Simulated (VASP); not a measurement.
A run of VASP 6.6.1:

Contents of INCAR:

```
SYSTEM = K3I4O12
PREC     = Accurate       ! precision mode
ENCUT    = 520            ! plane-wave cutoff, eV
EDIFF    = 1E-6           ! SCF threshold, eV
ISMEAR   = -1             ! smearing method
SIGMA    = 0.01           ! smearing width, eV
LREAL    = Auto         
LASPH    = .TRUE.         ! aspherical terms in the spheres
NELM     = 100            ! most SCF steps
ALGO     = Fast           ! electronic algorithm
ISIF     = 2              ! what is computed and relaxed
LWAVE    = .FALSE.        ! write WAVECAR
LCHARG   = .FALSE.        ! write CHGCAR
GGA      = PE             ! functional
NELECT   = 128.0        
NBANDS   = 78             ! bands
```

The input KPOINTS:

```
regular mesh
0
G
  3 3 3
  0 0 0
```

File POSCAR:

```
K3I4O12
1.0
   -6.3396000000     -3.6601697666      2.6414000000
    6.3396000000     -3.6601697666      2.6414000000
    0.0000000000      7.3203395332      2.6414000000
K I O
3 4 12
Direct
    0.5004364495      0.5004364495      0.0087070568
    0.5004364495      0.0087070568      0.5004364495
    0.0087070568      0.5004364495      0.5004364495
    0.5109932564      0.5109932564      0.5109932564
    0.0034998751      0.0034998751      0.5064663519
    0.0034998751      0.5064663519      0.0034998751
    0.5064663519      0.0034998751      0.0034998751
    0.3301849875      0.5546506291      0.3301849875
    0.8254969945      0.0532552468      0.3315229434
    0.8089139279      0.5228618563      0.8089139279
    0.3315229434      0.0532552468      0.8254969945
    0.3301849875      0.3301849875      0.5546506291
    0.8089139279      0.8089139279      0.5228618563
    0.8254969945      0.3315229434      0.0532552468
    0.3315229434      0.8254969945      0.0532552468
    0.5546506291      0.3301849875      0.3301849875
    0.0532552468      0.8254969945      0.3315229434
    0.0532552468      0.3315229434      0.8254969945
    0.5228618563      0.8089139279      0.8089139279
```

Potentials or basis: VASP PAW PBE potentials, release 64 (K_sv, I, O).

Command:

```sh
$ cat potpaw_PBE.64/K_sv/POTCAR potpaw_PBE.64/I/POTCAR potpaw_PBE.64/O/POTCAR > POTCAR
$ mpirun -np 1 vasp_std > vasp.out
```

Hardware: 1 thread of Intel(R) Xeon(R) 6975P-C (Granite Rapids) (shared host).

Q: How long does it take, and how much memory?

A: Wall time 5.4 min on 1 thread of Intel(R) Xeon(R) 6975P-C (Granite Rapids), on a shared host, peak memory 0.53 GiB. Counts: scf iterations 29, k points 6.
